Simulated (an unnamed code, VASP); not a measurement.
# ZrO2: VASP beside the unnamed code, part 2 of 2

One calculation is typed for both programs; each brings its own data sets. How far apart do they land? The structure shown is the end of the unnamed-code relaxation below.

VASP 6.6.1 and the unnamed code.

So far: Set-up; the unnamed code: relaxation, PBEsol.

## Step 3: VASP: single point, PBEsol

Level of this step: PBEsol; plane waves and PAW (Zr_sv, O) (VASP).

The same cell, functional, mesh and smearing now go to VASP, with its own data sets.

Lines of VASP's logs that name or quote its potential files are left out.

File INCAR:

```
SYSTEM = ZrO2
PREC = Accurate
ENCUT = 600
EDIFF = 1E-06
NELM = 120
ISMEAR = -1
SIGMA = 0.02
LREAL = .FALSE.
ALGO = Normal
GGA = PS
NBANDS = 60
LASPH = .TRUE.
LORBIT = 11
LWAVE = .FALSE.
LCHARG = .FALSE.
ISIF = 2
GGA_COMPAT = .FALSE.
EFERMI = MIDGAP
KPAR = 2
```

File POSCAR:

```
ZrO2
1.0
    5.2675388326      0.0000000000      0.0000000000
    0.0000000000      5.0627297565      0.0000000000
    0.0000000000      0.0000000000      5.0198049000
Zr O
4 8
Direct
    0.9687065940      0.7327836450      0.7539537794
    0.0312934060      0.2672163550      0.2539537794
    0.4687065940      0.2672163550      0.7539537794
    0.5312934060      0.7327836450      0.2539537794
    0.6312285836      0.9281339864      0.8888671853
    0.3687714164      0.0718660136      0.3888671853
    0.1312285836      0.0718660136      0.8888671853
    0.8687714164      0.9281339864      0.3888671853
    0.7673986858      0.4614996447      0.0011790353
    0.2326013142      0.5385003553      0.5011790353
    0.2673986858      0.5385003553      0.0011790353
    0.7326013142      0.4614996447      0.5011790353
```

File KPOINTS:

```
Automatic mesh
0
Gamma
5 6 6
0 0 0
```

PAW data sets: Zr_sv and O (PBE family, release 64).

Run with:

```console
mpirun -np 2 vasp_std
```

Numbers of over 12 decimals in the logs are rounded to 6 here.

Output:

```text
[banner, memory and clock lines left out]
running    2 mpi-ranks, on    1 nodes
 distrk:  each k-point on    1 cores,    2 groups
 distr:  one band on    1 cores,    1 groups

 POSCAR found type information on POSCAR ZrO
 POSCAR found :  2 types and      12 ions
|                                                                             |
|               ----> ADVICE to this user running VASP <----                  |
|                                                                             |
|     You enforced a specific xc type in the INCAR file but a different       |
|     [... a line on the potential file left out ...]
|     I HOPE YOU KNOW WHAT YOU ARE DOING!                                     |
|                                                                             |

 LDA part: xc-table for (Slater+PW92), standard interpolation
 POSCAR, INCAR and KPOINTS ok, starting setup
 FFT: planning ... GRIDC
 FFT: planning ... GRID_SOFT
 FFT: planning ... GRID
 WAVECAR not read
 entering main loop
       N       E                     dE             d eps       ncg     rms          rms(c)
DAV:   1     0.100932283899E+04    0.10093E+04   -0.58475E+04  5760   0.183E+03
DAV:   2    -0.533177543724E+02   -0.10626E+04   -0.10205E+04  6808   0.489E+02
DAV:   3    -0.136059544884E+03   -0.82742E+02   -0.82244E+02  7716   0.130E+02
DAV:   4    -0.141816119302E+03   -0.57566E+01   -0.57510E+01  9192   0.273E+01
DAV:   5    -0.142063684388E+03   -0.24757E+00   -0.24754E+00  7500   0.433E+00    0.539E+01
DAV:   6    -0.120146261457E+03    0.21917E+02   -0.11137E+02  7332   0.480E+01    0.232E+01
DAV:   7    -0.120145695663E+03    0.56579E-03   -0.82941E+00  7968   0.116E+01    0.133E+01
DAV:   8    -0.120066064634E+03    0.79631E-01   -0.87935E-01  6716   0.461E+00    0.119E+00
DAV:   9    -0.120056799493E+03    0.92651E-02   -0.17693E-01  7248   0.163E+00    0.826E-01
DAV:  10    -0.120056682862E+03    0.11663E-03   -0.27781E-02  7036   0.921E-01    0.401E-01
DAV:  11    -0.120057051827E+03   -0.36896E-03   -0.22137E-03  7096   0.248E-01    0.550E-02
DAV:  12    -0.120057059432E+03   -0.76048E-05   -0.51845E-04  6864   0.108E-01    0.830E-02
DAV:  13    -0.120057034491E+03    0.24941E-04   -0.26697E-04  6508   0.809E-02    0.323E-02
DAV:  14    -0.120057030621E+03    0.38695E-05   -0.29338E-05  7056   0.269E-02    0.366E-03
DAV:  15    -0.120057031235E+03   -0.61308E-06   -0.18332E-06  4348   0.717E-03
   1 F= -.12005703E+03 E0= -.12005703E+03  d E =0.000000E+00
```

From OUTCAR (step 3):

```text
ion  position               nearest neighbor table
   1  0.969  0.733  0.754-   7 2.03  10 2.12   9 2.13   5 2.14   8 2.15  11 2.23  12 2.25   4 3.41
                             4 3.41   2 3.46   2 3.46   3 3.53   3 3.53   2 3.71   2 3.71   3 3.78
   2  0.031  0.267  0.254-   8 2.03   9 2.12  10 2.13   6 2.14   7 2.15  12 2.23  11 2.25   3 3.41
                             3 3.41   1 3.46   1 3.46   4 3.53   4 3.53   1 3.71   1 3.71   4 3.78
   3  0.469  0.267  0.754-   5 2.03  12 2.12  11 2.13   7 2.14   6 2.15   9 2.23  10 2.25   2 3.41
                             2 3.41   4 3.46   4 3.46   1 3.53   1 3.53   4 3.71   4 3.71   1 3.78
   4  0.531  0.733  0.254-   6 2.03  11 2.12  12 2.13   8 2.14   5 2.15  10 2.23   9 2.25   1 3.41
                             1 3.41   3 3.46   3 3.46   2 3.53   2 3.53   3 3.71   3 3.71   2 3.78
   5  0.631  0.928  0.889-   3 2.03   1 2.14   4 2.15
   6  0.369  0.072  0.389-   4 2.03   2 2.14   3 2.15
   7  0.131  0.072  0.889-   1 2.03   3 2.14   2 2.15
   8  0.869  0.928  0.389-   2 2.03   4 2.14   1 2.15
   9  0.767  0.461  0.001-   2 2.12   1 2.13   3 2.23   4 2.25
  10  0.233  0.539  0.501-   1 2.12   2 2.13   4 2.23   3 2.25
  11  0.267  0.539  0.001-   4 2.12   3 2.13   1 2.23   2 2.25
  12  0.733  0.461  0.501-   3 2.12   4 2.13   2 2.23   1 2.25

  LATTYP: Found a simple orthorhombic cell.
 ALAT       =     5.0198049000
 B/A-ratio  =     1.0085511006
 C/A-ratio  =     1.0493513070

 Subroutine GETGRP returns: Found  4 space group operations
 (whereof  1 operations were pure point group operations)

The static configuration has the point symmetry C_1 .
 The point group associated with its full space group is C_2v.

 Found     48 irreducible k-points:

   k-points           NKPTS =     48   k-points in BZ     NKDIM =     48   number of bands    NBANDS=     60

   dimension x,y,z NGX =    42 NGY =   40 NGZ =   40
   dimension x,y,z NGXF=    84 NGYF=   80 NGZF=   80

   ENCUT  =  600.0 eV  44.10 Ry    6.64 a.u.  10.52 10.11 10.03*2*pi/ulx,y,z

   NELECT =      96.0000    total number of electrons

 k-points in reciprocal lattice and weights: Automatic mesh
   0.00000000  0.00000000  0.00000000       0.006
   0.20000000  0.00000000  0.00000000       0.011
   0.40000000  0.00000000  0.00000000       0.011
   0.00000000  0.16666667  0.00000000       0.011
   0.20000000  0.16666667  0.00000000       0.022
   0.40000000  0.16666667  0.00000000       0.022
   0.00000000  0.33333333  0.00000000       0.011
   0.20000000  0.33333333  0.00000000       0.022
   0.40000000  0.33333333  0.00000000       0.022
[...]
0.20000000  0.50000000  0.50000000       0.011
   0.40000000  0.50000000  0.50000000       0.011

 average (electrostatic) potential at core
       1 -75.6681       2 -75.6681       3 -75.6681       4 -75.6681       5 -66.7869
       6 -66.7869       7 -66.7869       8 -66.7869       9 -67.2006      10 -67.2006
      11 -67.2006      12 -67.2006

 E-fermi :   8.3534

 k-point     1 :       0.0000    0.0000    0.0000
  band No.  band energies     occupation
    ...
     44       5.4797      2.00000
     45       5.7500      2.00000
     46       6.1570      2.00000
     47       6.2860      2.00000
     48       6.4104      2.00000
     49      10.8279      0.00000
     50      10.8750      0.00000
     51      11.0401      0.00000
     52      11.3841      0.00000
     53      11.4359      0.00000
    ...

 k-point     2 :       0.2000    0.0000    0.0000
  band No.  band energies     occupation
    ...
     44       5.6318      2.00000
     45       5.8241      2.00000
     46       5.9668      2.00000
     47       6.1076      2.00000
     48       6.2206      2.00000
     49      10.8729      0.00000
     50      10.9280      0.00000
     51      11.1439      0.00000
     52      11.3725      0.00000
     53      11.5236      0.00000
    ...

 k-point     3 :       0.4000    0.0000    0.0000
  band No.  band energies     occupation
    ...
     44       5.7309      2.00000
     45       5.7333      2.00000
     46       5.8742      2.00000
     47       5.9986      2.00000
     48       6.0447      2.00000
     49      10.9890      0.00000
     50      11.0096      0.00000
     51      11.3164      0.00000
     52      11.4313      0.00000
     53      11.4394      0.00000
    ...

  Total        0.2222648      0.3225672      2.7479660      0.0000000      0.0000000      0.0000000
  in kB        2.6601242      3.8605704     32.8883898      0.0000000      0.0000000      0.0000000
  external PRESSURE =      13.1363614 kB  Pullay stress =       0.0000000 kB

  energy-cutoff  :      600.00
  volume of cell :      133.87
      direct lattice vectors                 reciprocal lattice vectors
     5.267538833  0.000000000  0.000000000     0.189841980  0.000000000  0.000000000
     0.000000000  5.062729756  0.000000000     0.000000000  0.197521900  0.000000000
     0.000000000  0.000000000  5.019804900     0.000000000  0.000000000  0.199210929

 POSITION                                       TOTAL-FORCE (eV/Angst)
 -----------------------------------------------------------------------------------
      5.10270      3.70989      3.78470         0.005217     -0.016721     -0.002749
      0.16484      1.35284      1.27480        -0.005217      0.016721     -0.002749
      2.46893      1.35284      3.78470         0.005217      0.016721     -0.002749
      2.79861      3.70989      1.27480        -0.005217     -0.016721     -0.002749
      3.32502      4.69889      4.46194         0.006707     -0.019448      0.004207
      1.94252      0.36384      1.95204        -0.006707      0.019448      0.004207
      0.69125      0.36384      4.46194         0.006707      0.019448      0.004207
      4.57629      4.69889      1.95204        -0.006707     -0.019448      0.004207
      4.04230      2.33645      0.00592        -0.013183     -0.007419     -0.001457
      1.22524      2.72628      2.51582         0.013183      0.007419     -0.001457
      1.40853      2.72628      0.00592        -0.013183      0.007419     -0.001457
      3.85901      2.33645      2.51582         0.013183     -0.007419     -0.001457
 -----------------------------------------------------------------------------------
    total drift:                               -0.000000      0.000000     -0.001274

  FREE ENERGIE OF THE ION-ELECTRON SYSTEM (eV)
  ---------------------------------------------------
  free  energy   TOTEN  =      -120.0570312345 eV

  energy  without entropy=     -120.0570312345  energy(sigma->0) =     -120.05703123

 total charge
# of ion       s       p       d       tot
------------------------------------------
    1        2.186   6.061   1.417   9.664
    2        2.186   6.061   1.417   9.664
    3        2.186   6.061   1.417   9.664
    4        2.186   6.061   1.417   9.664
    5        1.557   3.512   0.000   5.070
    6        1.557   3.512   0.000   5.070
    7        1.557   3.512   0.000   5.070
    8        1.557   3.512   0.000   5.070
    9        1.555   3.529   0.000   5.084
   10        1.555   3.529   0.000   5.084
   11        1.555   3.529   0.000   5.084
   12        1.555   3.529   0.000   5.084
--------------------------------------------------
tot         21.192  52.411   5.669  79.272

[... 3 further parts left out ...]
```

The gap is read on the k-mesh alone, so it is an upper bound where the band edges lie off the mesh. The PAW data sets were made with PBE, which is usual practice but a small mismatch for other functionals.

## Step 4: Differences

Known differences besides the potentials themselves: the unnamed code makes its cores anew for this functional, VASP keeps those of its PBE data sets; the unnamed code's pressure holds a Pulay correction, VASP's none. Total energies have different zeros and are not compared.

Both answers:

| quantity | unnamed code | VASP | difference |
| --- | --- | --- | --- |
| pressure (GPa) | 1.01 | 1.31 | -0.30 |
| gap on the k mesh (eV) | 3.898 | 3.886 | +0.012 |

The largest component of a force difference here is 19 meV/Å. A gap on the mesh is an upper bound, since the band edges may lie between its points.

## Step 5: Results

| Property | Result |
| --- | --- |
| difference in gap on the k mesh (single point, PBEsol) | 0.012 eV |
| r.m.s. force difference (single point, PBEsol) | 9.9 meV/Å |

**Reading.** The r.m.s. force difference is 9.9 meV/Å (single point, PBEsol), within the 12 meV/Å picked in this series as the mark of a large difference. Such differences can come from data sets, numerical settings and the points named under the comparisons, not from the functional's error against experiment.

[Lines on the potential files, build, host, timing and source positions are cut from VASP's logs without a mark.]

[Logs are printed without paths, hosts, clocks, repeated set-up lines and the standing remarks that a program may print on its own settings, such as how far it seeks lower states.]

[Hosts, paths, dates, database ids (printed as entryN), source tags and the programs' standing remarks are cut or masked in the printed files.]

[VASP runs that did not converge can be left out without a line of their own.]
